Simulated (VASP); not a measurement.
# LaTe (Fm-3m) in VASP: notebook

The runs below take LaTe through single point, with PBEsol.

All numbers are computed with VASP 6.6.1; they aren't measurements. Logs are shortened: lines on timing, memory, paths and dates and some standing lists are left out, and cuts for length are marked.

### 1 The cell of the first run

It takes space group Fm-3m (No. 225, cubic). Conventional cell: a = 6.305 Å, b = 6.305 Å, c = 6.305 Å, α = 90.00°, β = 90.00°, γ = 90.00°. La (site symmetry m-3m) has 6 Te at 3.15 Å within 4.1 Å. Within 4.1 Å of Te (site symmetry m-3m) lie 6 La at 3.15 Å.

### 2 Single point, PBEsol

The input, INCAR:

```
SYSTEM = LaTe
  ALGO = Normal
  EDIFF = 1E-6
  ENCUT = 520
  GGA = PS
  ISIF = 2
  ISMEAR = -1
  LASPH = .TRUE.
  LCHARG = .FALSE.
  LREAL = .FALSE.
  LWAVE = .FALSE.
  NBANDS = 16
  NELM = 60
  PREC = Accurate
  SIGMA = 0.15
```

The input, KPOINTS:

```
k-points
0
G
  6 6 6
  0 0 0
```

The input, POSCAR:

```
LaTe
1.0
    0.0000000000      3.1523080978      3.1523080978
    3.1523080978      0.0000000000      3.1523080978
    3.1523080978      3.1523080978      0.0000000000
La Te
1 1
Direct
    0.0000000000      0.0000000000      0.0000000000
    0.5000000000      0.5000000000      0.5000000000
```

Potentials or basis: VASP PAW PBE potentials, release 64 (La, Te).

Launch:

```sh
> cat potpaw_PBE.64/La/POTCAR potpaw_PBE.64/Te/POTCAR > POTCAR
> mpirun -np 1 vasp_std > vasp.out
```

OUTCAR:

```text
SYSTEM = LaTe
   EDIFF = 1E-6
   ENCUT = 520
   GGA = PS
   ISIF = 2
   ISMEAR = -1
   LASPH = .TRUE.
   LREAL = .FALSE.
   NELM = 60
   PREC = Accurate

 ion  position               nearest neighbor table
   1  0.000  0.000  0.000-   2 3.15   2 3.15   2 3.15   2 3.15   2 3.15   2 3.15
   2  0.500  0.500  0.500-   1 3.15   1 3.15   1 3.15   1 3.15   1 3.15   1 3.15

  LATTYP: Found a face centered cubic cell.
 ALAT       =     6.3046161956

  Lattice vectors:

 A1 = (   0.0000000000,   3.1523080978,   3.1523080978)
 A2 = (   3.1523080978,   0.0000000000,   3.1523080978)
 A3 = (   3.1523080978,   3.1523080978,   0.0000000000)

Analysis of symmetry for initial positions (statically):
=====================================================================
 Subroutine PRICEL returns:
 Original cell was already a primitive cell.

 Routine SETGRP: Setting up the symmetry group for a
 face centered cubic supercell.

 Subroutine GETGRP returns: Found 48 space group operations
 (whereof 48 operations were pure point group operations)
 out of a pool of 48 trial point group operations.

The static configuration has the point symmetry O_h .

Analysis of symmetry for dynamics (positions and initial velocities):
=====================================================================
 Subroutine PRICEL returns:
 Original cell was already a primitive cell.

 Routine SETGRP: Setting up the symmetry group for a
 face centered cubic supercell.

 Subroutine GETGRP returns: Found 48 space group operations
 (whereof 48 operations were pure point group operations)
 out of a pool of 48 trial point group operations.

The dynamic configuration has the point symmetry O_h .

 Subroutine INISYM returns: Found 48 space group operations
 (whereof 48 operations are pure point group operations),
 and found     1 'primitive' translations

----------------------------------------------------------------------------------------

                                     Primitive cell

  volume of cell :      62.6493

  direct lattice vectors                    reciprocal lattice vectors
     0.000000000  3.152308098  3.152308098    -0.158613938  0.158613938  0.158613938
     3.152308098  0.000000000  3.152308098     0.158613938 -0.158613938  0.158613938
     3.152308098  3.152308098  0.000000000     0.158613938  0.158613938 -0.158613938

  length of vectors
     4.458036865  4.458036865  4.458036865     0.274727399  0.274727399  0.274727399

  position of ions in fractional coordinates (direct lattice)
     0.000000000  0.000000000  0.000000000
     0.500000000  0.500000000  0.500000000

  ion indices of the primitive-cell ions
   primitive index   ion index
                 1           1
                 2           2

----------------------------------------------------------------------------------------

 KPOINTS: k-points

Automatic generation of k-mesh.
 Grid dimensions read from file:
 generate k-points for:    6    6    6

 Generating k-lattice:

  Cartesian coordinates                     Fractional coordinates (reciprocal lattice)
    -0.026435656  0.026435656  0.026435656     0.166666667  0.000000000  0.000000000
     0.026435656 -0.026435656  0.026435656     0.000000000  0.166666667  0.000000000
     0.026435656  0.026435656 -0.026435656     0.000000000  0.000000000  0.166666667

  Length of vectors
     0.045787900  0.045787900  0.045787900

  Shift w.r.t. Gamma in fractional coordinates (k-lattice)
     0.000000000  0.000000000  0.000000000

 Subroutine IBZKPT returns following result:
 ===========================================

 Found     16 irreducible k-points:

 Following reciprocal coordinates:
            Coordinates               Weight
  0.000000  0.000000  0.000000      1.000000
  0.166667  0.000000  0.000000      8.000000
  0.333333  0.000000  0.000000      8.000000
  0.500000  0.000000  0.000000      4.000000
  0.166667  0.166667  0.000000      6.000000
  0.333333  0.166667  0.000000     24.000000
[... 8 lines left out ...]
 -0.333333  0.333333  0.166667     24.000000
 -0.333333  0.500000  0.166667     12.000000
   k-points           NKPTS =     16   k-points in BZ     NKDIM =     16   number of bands    NBANDS=     16
   number of dos      NEDOS =    301   number of ions     NIONS =      2
   total plane-waves  NPLWV =  46656
   dimension x,y,z NGX =    36 NGY =   36 NGZ =   36
   dimension x,y,z NGXF=    72 NGYF=   72 NGZF=   72
   ions per type =               1   1
   NGX,Y,Z   is equivalent  to a cutoff of  13.42, 13.42, 13.42 a.u.
   NGXF,Y,Z  is equivalent  to a cutoff of  26.85, 26.85, 26.85 a.u.
 SYSTEM =  LaTe
   PREC   = accura    normal or accurate (medium, high low for compatibility)
   ISTART =      0    job   : 0-new  1-cont  2-samecut
   ICHARG =      2    charge: 1-file 2-atom 10-const
   ISPIN  =      1    spin polarized calculation?
   LNONCOLLINEAR =      F non collinear calculations
   LSORBIT =      F    spin-orbit coupling
   LASPH  =      T    aspherical Exc in radial PAW
   ENCUT  =  520.0 eV  38.22 Ry    6.18 a.u.   8.29  8.29  8.29*2*pi/ulx,y,z
   NELM   =     60;   NELMIN=  2; NELMDL= -5     # of ELM steps
   EDIFF  = 0.1E-05   stopping-criterion for ELM
   LREAL  =      F    real-space projection
   EDIFFG = 0.1E-04   stopping-criterion for IOM
   NSW    =      0    number of steps for IOM
   IBRION =     -1    ionic relax: 0-MD 1-quasi-New 2-CG
   NFREE  =      0    steps in history (QN), initial steepest desc. (CG)
   ISIF   =      2    stress and relaxation
   ISYM   =      2    0-nonsym 1-usesym 2-fastsym
   POTIM  = 0.5000    time-step for ionic-motion
   TEBEG  =    0.0;   TEEND  =   0.0 temperature during run
   PSTRESS=    0.0 pullay stress
   NELECT =      17.0000    total number of electrons
   NUPDOWN=      -1.0000    fix difference up-down
   EMIN   =  10.00;   EMAX   =-10.00  energy-range for DOS
   EFERMI =   0.00;   METHOD = LEGACY
   ISMEAR =    -1;   SIGMA  =   0.15  broadening in eV -4-tet -1-fermi 0-gaus
   EFERMI_NEDOS =   21; number of points for ismear=-14 and -15
   IALGO  =     38    algorithm
   IMIX   =      4    mixing-type and parameters
     AMIX     =   0.40;   BMIX     =  1.00
     AMIX_MAG =   1.60;   BMIX_MAG =  1.00
  volume/ion in A,a.u.               =      31.32       211.39
  Fermi-wavevector in a.u.,A,eV,Ry     =   1.059870  2.002863 15.283748  1.123324
  Thomas-Fermi vector in A             =   2.195231
   LORBIT       =      0    0 simple, 1 ext, 2 COOP (PROOUT), +10 PAW based schemes
   GGA     = PS    functional components
   LHFCALC =     F    Hartree Fock is set to
   AEXX    =    0.0000 exact exchange contribution
   IVDW    =     0    specifies the selected vdW correction
   LEPSILON=     F    determine dielectric tensor
   LRPA    =     F    only Hartree local field effects (RPA)
 non-spin polarized calculation
  energy-cutoff  :      520.00
  volume of cell :       62.65
 maximum number of plane-waves:      1700
 NGX is ok and might be reduce to    36
   NGX = 17   NGY = 17   NGZ = 17

 number of electron      17.0000000 magnetization

 Free energy of the ion-electron system (eV)
  ---------------------------------------------------
  ext. energy  EPLUGINS =         0.00000000
  ---------------------------------------------------
  free energy    TOTEN  =       -12.10372221 eV

  energy without entropy =      -12.02041436  energy(sigma->0) =      -12.06206828

 E-fermi :   8.8334     XC(G=0):  -9.9477

 val. band max:        8.7774245651   @ k =   0.0000   0.0000   0.0000
 cond. band min:       8.8669013204   @ k =   0.1667   0.0000   0.0000
 fundamental gap:      0.0894767553
 Fermi energy:         8.8334042285

 k-point     1 :       0.0000    0.0000    0.0000
  band No.  band energies     occupation
      1     -24.3782      2.00000
      2      -8.0618      2.00000
      3      -8.0618      2.00000
      4      -8.0618      2.00000
      5      -3.6048      2.00000
      6       6.5930      2.00000
[... 8 lines left out ...]
     15      10.6886      0.00001
     16      10.6886      0.00001

 k-point     2 :       0.1667    0.0000    0.0000
  band No.  band energies     occupation
      1     -24.3703      2.00000
      2      -8.2426      2.00000
      3      -8.0658      2.00000
      4      -8.0658      2.00000
      5      -3.2725      2.00000
      6       5.4940      2.00000
[... 8 lines left out ...]
     15      10.6928      0.00001
     16      10.7235      0.00001

 k-point     3 :       0.3333    0.0000    0.0000
  band No.  band energies     occupation
      1     -24.3543      2.00000
      2      -8.5563      2.00000
      3      -8.0737      2.00000
      4      -8.0737      2.00000
      5      -2.6073      2.00000
      6       4.0360      2.00000
[... 8 lines left out ...]
     15      10.7010      0.00001
     16      10.8803      0.00000

 k-point     4 :       0.5000    0.0000    0.0000
  band No.  band energies     occupation
      1     -24.3463      2.00000
      2      -8.6956      2.00000
      3      -8.0775      2.00000
      4      -8.0775      2.00000
      5      -2.2565      2.00000
      6       3.4231      2.00000
[... 8 lines left out ...]
     15      10.7052      0.00001
     16      11.1796      0.00000

 k-point     5 :       0.1667    0.1667    0.0000
  band No.  band energies     occupation
      1     -24.3676      2.00000
      2      -8.2222      2.00000
      3      -8.0993      2.00000
      4      -8.0993      2.00000
      5      -3.2375      2.00000
      6       4.9448      2.00000
[... 8 lines left out ...]
     15      10.6890      0.00001
     16      10.7399      0.00001

 k-point     6 :       0.3333    0.1667    0.0000
  band No.  band energies     occupation
      1     -24.3542      2.00000
      2      -8.4375      2.00000
      3      -8.1222      2.00000
      4      -8.1136      2.00000
      5      -2.8606      2.00000
      6       4.2909      2.00000
[... 8 lines left out ...]
     15      10.6770      0.00001
     16      10.8280      0.00000

 k-point     7 :       0.5000    0.1667    0.0000
  band No.  band energies     occupation
      1     -24.3435      2.00000
      2      -8.6041      2.00000
      3      -8.1508      2.00000
      4      -8.1120      2.00000
      5      -2.5120      2.00000
      6       3.8867      2.00000
[... 8 lines left out ...]
     15      10.6630      0.00001
     16      10.9685      0.00000

 k-point     8 :      -0.3333    0.1667    0.0000
  band No.  band energies     occupation
      1     -24.3462      2.00000
      2      -8.5726      2.00000
      3      -8.1788      2.00000
      4      -8.0786      2.00000
      5      -2.5235      2.00000
      6       3.8525      2.00000
[... 8 lines left out ...]
     15      10.6628      0.00001
     16      11.0274      0.00000

 k-point     9 :      -0.1667    0.1667    0.0000
  band No.  band energies     occupation
      1     -24.3596      2.00000
      2      -8.3939      2.00000
      3      -8.1419      2.00000
      4      -8.0554      2.00000
      5      -2.9075      2.00000
      6       4.5150      2.00000
[... 8 lines left out ...]
     15      10.6778      0.00001
     16      10.7970      0.00000

 k-point    10 :       0.3333    0.3333    0.0000
  band No.  band energies     occupation
      1     -24.3461      2.00000
      2      -8.4038      2.00000
      3      -8.1747      2.00000
      4      -8.1747      2.00000
      5      -3.0563      2.00000
      6       4.5241      2.00000
[... 8 lines left out ...]
     15      10.6747      0.00001
     16      10.8864      0.00000

 k-point    11 :       0.5000    0.3333    0.0000
  band No.  band energies     occupation
      1     -24.3380      2.00000
      2      -8.4430      2.00000
      3      -8.2524      2.00000
      4      -8.1795      2.00000
      5      -3.0023      2.00000
      6       4.8813      2.00000
[... 8 lines left out ...]
     15      10.6432      0.00001
     16      10.9268      0.00000

 k-point    12 :      -0.3333    0.3333    0.0000
  band No.  band energies     occupation
      1     -24.3381      2.00000
      2      -8.4569      2.00000
      3      -8.3318      2.00000
      4      -8.1320      2.00000
      5      -2.7272      2.00000
      6       4.3480      2.00000
[... 8 lines left out ...]
     15      10.6486      0.00001
     16      10.9667      0.00000

 k-point    13 :       0.5000    0.5000    0.0000
  band No.  band energies     occupation
      1     -24.3352      2.00000
      2      -8.4398      2.00000
      3      -8.2126      2.00000
      4      -8.2126      2.00000
      5      -3.2430      2.00000
      6       5.2493      2.00000
[... 8 lines left out ...]
     15      10.6497      0.00001
     16      10.9647      0.00000

 k-point    14 :       0.5000    0.3333    0.1667
  band No.  band energies     occupation
      1     -24.3435      2.00000
      2      -8.4776      2.00000
      3      -8.2273      2.00000
      4      -8.1331      2.00000
      5      -2.7703      2.00000
      6       4.2927      2.00000
[... 8 lines left out ...]
     15      10.6403      0.00001
     16      10.9671      0.00000

 k-point    15 :      -0.3333    0.3333    0.1667
  band No.  band energies     occupation
      1     -24.3381      2.00000
      2      -8.4841      2.00000
      3      -8.2667      2.00000
      4      -8.1702      2.00000
      5      -2.7265      2.00000
      6       4.3571      2.00000
[... 8 lines left out ...]
     15      10.6484      0.00001
     16      11.1041      0.00000

 k-point    16 :      -0.3333    0.5000    0.1667
  band No.  band energies     occupation
      1     -24.3353      2.00000
      2      -8.3836      2.00000
      3      -8.2700      2.00000
      4      -8.2680      2.00000
      5      -2.9703      2.00000
      6       5.0452      2.00000
[... 8 lines left out ...]
     15      10.6484      0.00001
     16      11.0349      0.00000

------------------------ aborting loop because EDIFF is reached ----------------------------------------

  FORCE on cell =-STRESS in cart. coord.  units (eV):
  Direction    XX          YY          ZZ          XY          YZ          ZX
  --------------------------------------------------------------------------------------
  -------------------------------------------------------------------------------------
  Total        1.1112034      1.1112034      1.1112034      0.0000000     -0.0000000      0.0000000
  in kB       28.4176506     28.4176506     28.4176506      0.0000000     -0.0000000      0.0000000
  external PRESSURE =      28.4176506 kB  Pullay stress =       0.0000000 kB

 VOLUME and BASIS-vectors are now :
 -----------------------------------------------------------------------------
  energy-cutoff  :      520.00
  volume of cell :       62.65
      direct lattice vectors                 reciprocal lattice vectors
     0.000000000  3.152308098  3.152308098    -0.158613938  0.158613938  0.158613938
     3.152308098  0.000000000  3.152308098     0.158613938 -0.158613938  0.158613938
     3.152308098  3.152308098  0.000000000     0.158613938  0.158613938 -0.158613938

 POSITION                                       TOTAL-FORCE (eV/Angst)
 -----------------------------------------------------------------------------------
      0.00000      0.00000      0.00000        -0.000000      0.000000     -0.000000
      3.15231      3.15231      3.15231         0.000000     -0.000000      0.000000
 -----------------------------------------------------------------------------------
    total drift:                                0.000000      0.000000      0.000000

  FREE ENERGIE OF THE ION-ELECTRON SYSTEM (eV)
  ---------------------------------------------------
  free  energy   TOTEN  =       -12.1037222087 eV

  energy  without entropy=      -12.0204143576  energy(sigma->0) =      -12.06206828
```

Run time: 22 s. Hardware: 1 thread of Intel Xeon Platinum 8375C at 2.90GHz (Ice Lake), shared host; peak memory 0.21 GiB.

Results:

* Free energy: -12.1037 eV
* Pressure: 2.8 GPa
* Band gap on the k mesh: zero (an odd number of electrons rules out a gap without spin polarisation)

Levels at points of the mesh, in eV from the Fermi level:
```tsv
k point	band 6	band 7	band 8	band 9	band 10	band 11
(0.00, 0.00, 0.00)	-2.24	-2.24	-2.24	-0.06	-0.06	-0.06
(0.50, 0.00, 0.00)	-5.41	-4.01	-4.01	0.94	1.43	1.43
(0.50, 0.50, 0.00)	-3.58	-2.63	-2.63	-1.78	1.55	1.56
```

Caveat: the PAW data sets were made with another functional, which shifts forces and pressure a little; spin-orbit coupling is left out, which moves the levels of the heavy elements.

### 3 Single point, PBEsol

This run uses another cell than the first one, of 32.32 Å³/atom.

The input, INCAR:

```
SYSTEM = LaTe
ALGO = Normal
EDIFF = 1E-6
ENCUT = 520
GGA = PS
ISIF = 2
ISMEAR = -1
LASPH = .TRUE.
LCHARG = .FALSE.
LREAL = .FALSE.
LWAVE = .FALSE.
NBANDS = 16
NELM = 80
PREC = Accurate
SIGMA = 0.15
```

KPOINTS is that of step 2.

The input, POSCAR:

```
LaTe
1.0
    0.0000000000      3.1854927270      3.1854927270
    3.1854927270      0.0000000000      3.1854927270
    3.1854927270      3.1854927270      0.0000000000
La Te
1 1
Direct
    0.0000000000      0.0000000000      0.0000000000
    0.5000000000      0.5000000000      0.5000000000
```

Potentials or basis: VASP PAW PBE potentials, release 64 (La, Te).

Launch:

```sh
> cat potpaw_PBE.64/La/POTCAR potpaw_PBE.64/Te/POTCAR > POTCAR
> mpirun -np 1 vasp_std > vasp.out
```

It took 32 s on 1 thread of Intel Xeon Platinum 8375C at 2.90GHz (Ice Lake), shared host; peak memory 0.22 GiB.

Results (log left out):

- Free energy: -12.1255 eV
- Pressure: 0.7 GPa
- Band gap on the k mesh: zero (an odd number of electrons rules out a gap without spin polarisation)

Levels at points of the mesh, in eV from the Fermi level:
```tsv
k point	band 4	band 5	band 6	band 7	band 8	band 9	band 10	band 11	band 12	band 13
(0.00, 0.00, 0.00)	-16.98	-12.37	-2.26	-2.26	-2.26	-0.04	-0.04	-0.04	0.67	0.67
(0.50, 0.00, 0.00)	-17.00	-11.15	-5.33	-3.94	-3.94	0.90	1.34	1.34	1.59	1.59
(0.50, 0.50, 0.00)	-17.12	-12.02	-3.62	-2.67	-2.67	-1.70	1.46	1.46	1.55	1.55
```

Caveat: the PAW data sets were made with another functional, which shifts forces and pressure a little; spin-orbit coupling is left out, which moves the levels of the heavy elements.

[end of part 1 of 2]

The gap in the log of VASP goes by the Fermi energy; the results here count the filled bands.